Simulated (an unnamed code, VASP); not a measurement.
**Cross-check of TlCrF3 between VASP and the unnamed code**

Wanted: the spread between two codes on one cell, functional and k mesh. The cell is invented: As first built, before any earlier steps moved the atoms (in the runner's words): it takes the KCrF3 structure with some of its atoms replaced by other elements, volume scaled by an estimate. It may not be a known or stable phase. The cell is taken from a series of VASP runs on this material, whose earlier steps may have relaxed, scaled or displaced it; both programs get it as it stands.

Method: plane waves, with VASP 6.6.1 beside it; single point at PBE and single point at r2SCAN, DFT+U, in the unnamed code.

## Step 1: The structure

The structure is tetragonal, space group P4/mmm (No. 123). Conventional cell: a = 4.209 Å, b = 4.209 Å, c = 4.341 Å, α = 90.00°, β = 90.00°, γ = 90.00°. Nearest to Tl lie 12 F at 2.98 to 3.02 Å. Nearest to Cr lie 6 F at 2.10 to 2.17 Å. F has 2 Cr at 2.17 Å nearest. Nearest to F lie 2 Cr at 2.10 Å. As first built, before any earlier steps moved the atoms (in the runner's words): sites of the KCrF3 structure (space group 123) filled with other elements, volume scaled by an estimate. Farther neighbours and most contacts between anions are not listed.

Structure file:

```xyz
5
Lattice="4.2086 0.0000 0.0000 0.0000 4.2086 0.0000 0.0000 0.0000 4.3408" Properties=species:S:1:pos:R:3 pbc="T T T"
Tl    2.1043    2.1043    2.1704
Cr    0.0000    0.0000    0.0000
F     0.0000    0.0000    2.1704
F     0.0000    2.1043    0.0000
F     2.1043    0.0000    0.0000
```

## Step 2: VASP: single point, PBE

A single point gives forces, pressure and levels at one fixed geometry, so differences don't come from the geometry; what else differs is listed under the comparison.

Lines of VASP's logs that name or quote its potential files are left out.

INCAR

```
SYSTEM = TlCrF3
PREC = Accurate
ENCUT = 520
EDIFF = 1E-06
NELM = 100
ISMEAR = -1
SIGMA = 0.05
LREAL = .FALSE.
ALGO = Normal
GGA = PE
NBANDS = 31
ISPIN = 2
MAGMOM = 0 3 0 0 0
LMAXMIX = 4
LORBIT = 11
LWAVE = .FALSE.
LCHARG = .TRUE.
ISIF = 2
LELF = .TRUE.
LVHAR = .TRUE.
```

POSCAR

```
TlCrF3
1.0
    4.2086387081      0.0000000000      0.0000000000
    0.0000000000      4.2086387081      0.0000000000
    0.0000000000      0.0000000000      4.3407705160
Tl Cr F
1 1 3
Direct
    0.5000000000      0.5000000000      0.5000000000
    0.0000000000      0.0000000000      0.0000000000
    0.0000000000      0.0000000000      0.5000000000
    0.0000000000      0.5000000000      0.0000000000
    0.5000000000      0.0000000000      0.0000000000
```

KPOINTS

```
Automatic mesh
0
Gamma
5 5 5
0 0 0
```

The projector-augmented-wave data sets are Tl_d, Cr_pv and F (PBE family, release 64).

On the command line:

```sh
$ mpirun -np 2 vasp_std
```

Numbers of over 12 decimals in the logs are rounded to 6 here.

Output:

```text
[banner, memory and clock lines left out]
running    2 mpi-ranks, on    1 nodes
 distrk:  each k-point on    2 cores,    1 groups
 distr:  one band on    1 cores,    2 groups

 POSCAR found type information on POSCAR TlCrF
 POSCAR found :  3 types and       5 ions
 LDA part: xc-table for (Slater+PW92), standard interpolation
|                                                                             |
|           W    W    AA    RRRRR   N    N  II  N    N   GGGG   !!!           |
|           W    W   A  A   R    R  NN   N  II  NN   N  G    G  !!!           |
|           W    W  A    A  R    R  N N  N  II  N N  N  G       !!!           |
|           W WW W  AAAAAA  RRRRR   N  N N  II  N  N N  G  GGG   !            |
|           WW  WW  A    A  R   R   N   NN  II  N   NN  G    G                |
|           W    W  A    A  R    R  N    N  II  N    N   GGGG   !!!           |
|                                                                             |
|     The number of bands has been changed from the values supplied in        |
|     The orbitals not found in the WAVECAR file will be initialized with     |
|     random numbers, which is usually adequate. For correlated               |
|     calculations, however, you should redo the groundstate calculation.     |
|     I found NBANDS = 31. Now, NBANDS = 32.                                  |
|                                                                             |

 POSCAR, INCAR and KPOINTS ok, starting setup
 FFT: planning ... GRIDC
 FFT: planning ... GRID_SOFT
 FFT: planning ... GRID
 WAVECAR not read
 entering main loop
       N       E                     dE             d eps       ncg     rms          rms(c)
DAV:   1     0.432845211034E+03    0.43285E+03   -0.24992E+04  2304   0.144E+03
DAV:   2    -0.313570130988E+01   -0.43598E+03   -0.41519E+03  2608   0.403E+02
DAV:   3    -0.300471127082E+02   -0.26911E+02   -0.26643E+02  2712   0.106E+02
DAV:   4    -0.303554159747E+02   -0.30830E+00   -0.30798E+00  2640   0.120E+01
DAV:   5    -0.303607062596E+02   -0.52903E-02   -0.52773E-02  2864   0.156E+00    0.146E+01
DAV:   6    -0.280500151295E+02    0.23107E+01   -0.28016E+01  2512   0.346E+01    0.144E+01
DAV:   7    -0.275912946334E+02    0.45872E+00   -0.24230E+00  2376   0.171E+01    0.775E+00
DAV:   8    -0.275227796288E+02    0.68515E-01   -0.43031E-01  2632   0.416E+00    0.389E+00
DAV:   9    -0.274916636853E+02    0.31116E-01   -0.19019E-01  2704   0.310E+00    0.860E-01
DAV:  10    -0.274916864907E+02   -0.22805E-04   -0.51832E-02  2488   0.161E+00    0.452E-01
DAV:  11    -0.274927010372E+02   -0.10145E-02   -0.24636E-03  2552   0.379E-01    0.105E-01
DAV:  12    -0.274928877002E+02   -0.18666E-03   -0.27781E-04  2656   0.989E-02    0.655E-02
DAV:  13    -0.274930253785E+02   -0.13768E-03   -0.11035E-04  2544   0.616E-02    0.338E-02
DAV:  14    -0.274930495475E+02   -0.24169E-04   -0.27980E-05  2480   0.335E-02    0.161E-02
DAV:  15    -0.274930558462E+02   -0.62988E-05   -0.88312E-06  2568   0.161E-02    0.978E-03
DAV:  16    -0.274930556503E+02    0.19589E-06   -0.96224E-07  1880   0.626E-03
   1 F= -.27493056E+02 E0= -.27487691E+02  d E =-.107290E-01  mag=     4.0000
```

OUTCAR, selected parts (step 2):

```text
ion  position               nearest neighbor table
   1  0.500  0.500  0.500-   3 2.98   3 2.98   3 2.98   3 2.98
   2  0.000  0.000  0.000-   4 2.10   5 2.10   4 2.10   5 2.10   3 2.17   3 2.17
   3  0.000  0.000  0.500-   2 2.17   2 2.17   1 2.98   1 2.98   1 2.98   1 2.98
   4  0.000  0.500  0.000-   2 2.10   2 2.10
   5  0.500  0.000  0.000-   2 2.10   2 2.10

  LATTYP: Found a simple tetragonal cell.
 ALAT       =     4.2086387081
 C/A-ratio  =     1.0313953791

 Subroutine GETGRP returns: Found 16 space group operations
 (whereof 16 operations were pure point group operations)

The static configuration has the point symmetry D_4h.

 Found     18 irreducible k-points:

   k-points           NKPTS =     18   k-points in BZ     NKDIM =     18   number of bands    NBANDS=     32

   dimension x,y,z NGX =    32 NGY =   32 NGZ =   32
   dimension x,y,z NGXF=    64 NGYF=   64 NGZF=   64

   ENCUT  =  520.0 eV  38.22 Ry    6.18 a.u.   7.83  7.83  8.07*2*pi/ulx,y,z

   NELECT =      46.0000    total number of electrons

 k-points in reciprocal lattice and weights: Automatic mesh
   0.00000000  0.00000000  0.00000000       0.008
   0.20000000  0.00000000  0.00000000       0.032
   0.40000000  0.00000000  0.00000000       0.032
   0.20000000  0.20000000  0.00000000       0.032
   0.40000000  0.20000000  0.00000000       0.064
   0.40000000  0.40000000  0.00000000       0.032
   0.00000000  0.00000000  0.20000000       0.016
   0.20000000  0.00000000  0.20000000       0.064
   0.40000000  0.00000000  0.20000000       0.064
[...]
0.40000000  0.20000000  0.40000000       0.128
   0.40000000  0.40000000  0.40000000       0.064

 average (electrostatic) potential at core
       1 -84.9987       2 -71.0502       3 -75.6876       4 -75.8957       5 -75.8957

 E-fermi :   5.2581

 spin component 1
 k-point     1 :       0.0000    0.0000    0.0000
  band No.  band energies     occupation
    ...
     22       3.5150      1.00000
     23       3.5621      1.00000
     24       3.5621      1.00000
     25       4.4693      1.00000
     26       4.5453      1.00000
     27       9.5593      0.00000
     28       9.6060      0.00000
     29       9.9418      0.00000
     30       9.9418      0.00000
     31      10.8713      0.00000
    ...

 k-point     2 :       0.2000    0.0000    0.0000
  band No.  band energies     occupation
    ...
     22       3.5621      1.00000
     23       3.7034      1.00000
     24       3.7499      1.00000
     25       4.4862      1.00000
     26       4.8960      0.99929
     27       7.9263      0.00000
     28       9.5564      0.00000
     29       9.8760      0.00000
     30      10.6461      0.00000
     31      10.8859      0.00000
    ...

 k-point     3 :       0.4000    0.0000    0.0000
  band No.  band energies     occupation
    ...
     22       3.5621      1.00000
     23       3.9922      1.00000
     24       4.0383      1.00000
     25       4.4839      1.00000
     26       5.0212      0.99133
     27       6.5471      0.00000
     28       9.4779      0.00000
     29       9.7687      0.00000
     30      10.8633      0.00000
     31      11.8984      0.00000
    ...

 k-point     4 :       0.2000    0.2000    0.0000
  band No.  band energies     occupation
    ...
     22       3.7402      1.00000
     23       3.7635      1.00000
     24       3.8585      1.00000
     25       4.6174      1.00000
     26       5.1963      0.77483
     27       7.7641      0.00000
     28       8.5607      0.00000
     29       9.4744      0.00000
     30      10.8600      0.00000
     31      11.4032      0.00000
    ...

 k-point     5 :       0.4000    0.2000    0.0000
  band No.  band energies     occupation
    ...
     21       1.2553      1.00000
     22       3.7551      1.00000
     23       4.0444      1.00000
     24       4.1114      1.00000
     25       4.6356      1.00000
     26       5.5208      0.00521
     27       6.7401      0.00000
     28       8.5319      0.00000
     29       9.3399      0.00000
     30      10.8641      0.00000
    ...

 k-point     6 :       0.4000    0.4000    0.0000
  band No.  band energies     occupation
    ...
     21       1.2198      1.00000
     22       4.0498      1.00000
     23       4.0589      1.00000
     24       4.3224      1.00000
     25       4.7541      0.99996
     26       6.2715      0.00000
     27       7.1007      0.00000
     28       7.3576      0.00000
     29       9.1147      0.00000
     30      10.8640      0.00000
    ...

  Total        0.1570003      0.1570003     -0.3045208      0.0000000     -0.0000000      0.0000000
  in kB        3.2716046      3.2716046     -6.3456700      0.0000000     -0.0000000      0.0000000
  external PRESSURE =       0.0658464 kB  Pullay stress =       0.0000000 kB

  energy-cutoff  :      520.00
  volume of cell :       76.89
      direct lattice vectors                 reciprocal lattice vectors
     4.208638708  0.000000000  0.000000000     0.237606521  0.000000000  0.000000000
     0.000000000  4.208638708  0.000000000     0.000000000  0.237606521  0.000000000
     0.000000000  0.000000000  4.340770516     0.000000000  0.000000000  0.230373846

 POSITION                                       TOTAL-FORCE (eV/Angst)
 -----------------------------------------------------------------------------------
      2.10432      2.10432      2.17039         0.000000      0.000000      0.000000
      0.00000      0.00000      0.00000         0.000000      0.000000      0.000000
      0.00000      0.00000      2.17039         0.000000      0.000000      0.000000
      0.00000      2.10432      0.00000         0.000000      0.000000      0.000000
      2.10432      0.00000      0.00000         0.000000      0.000000      0.000000
 -----------------------------------------------------------------------------------
    total drift:                                0.000000      0.000000     -0.000000

  FREE ENERGIE OF THE ION-ELECTRON SYSTEM (eV)
  ---------------------------------------------------
  free  energy   TOTEN  =       -27.4930556503 eV

  energy  without entropy=      -27.4823266899  energy(sigma->0) =      -27.48769117

 total charge
# of ion       s       p       d       tot
------------------------------------------
    1        1.336   0.085   9.678  11.099
    2        0.158   6.143   4.094  10.395
    3        1.739   4.326   0.000   6.066
    4        1.738   4.340   0.000   6.078
    5        1.738   4.340   0.000   6.078
--------------------------------------------------
tot          6.709  19.234  13.772  39.715

 magnetization (x)
# of ion       s       p       d       tot
------------------------------------------
    1       -0.000   0.005   0.001   0.006
    2        0.026   0.020   3.656   3.702
    3        0.006   0.008   0.000   0.013
    4        0.005   0.010   0.000   0.015
    5        0.005   0.010   0.000   0.015
--------------------------------------------------
tot          0.041   0.052   3.657   3.750

[... 6 further parts left out ...]
```

With spin, VASP writes an ELF for each channel. Oxides and halides of Cr are often magnetic insulators, and a metal at this level, without U or exact exchange, may be an artefact.

(Part 1 of 2 ends here.)

[Lines on the potential files, build, host, timing and source positions are cut from VASP's logs without a mark.]

[Logs are printed without paths, hosts, clocks, repeated set-up lines and the standing remarks that a program may print on its own settings, such as how far it seeks lower states.]

[Hosts, paths, dates, database ids (printed as entryN), source tags and the programs' standing remarks are cut or masked in the printed files.]
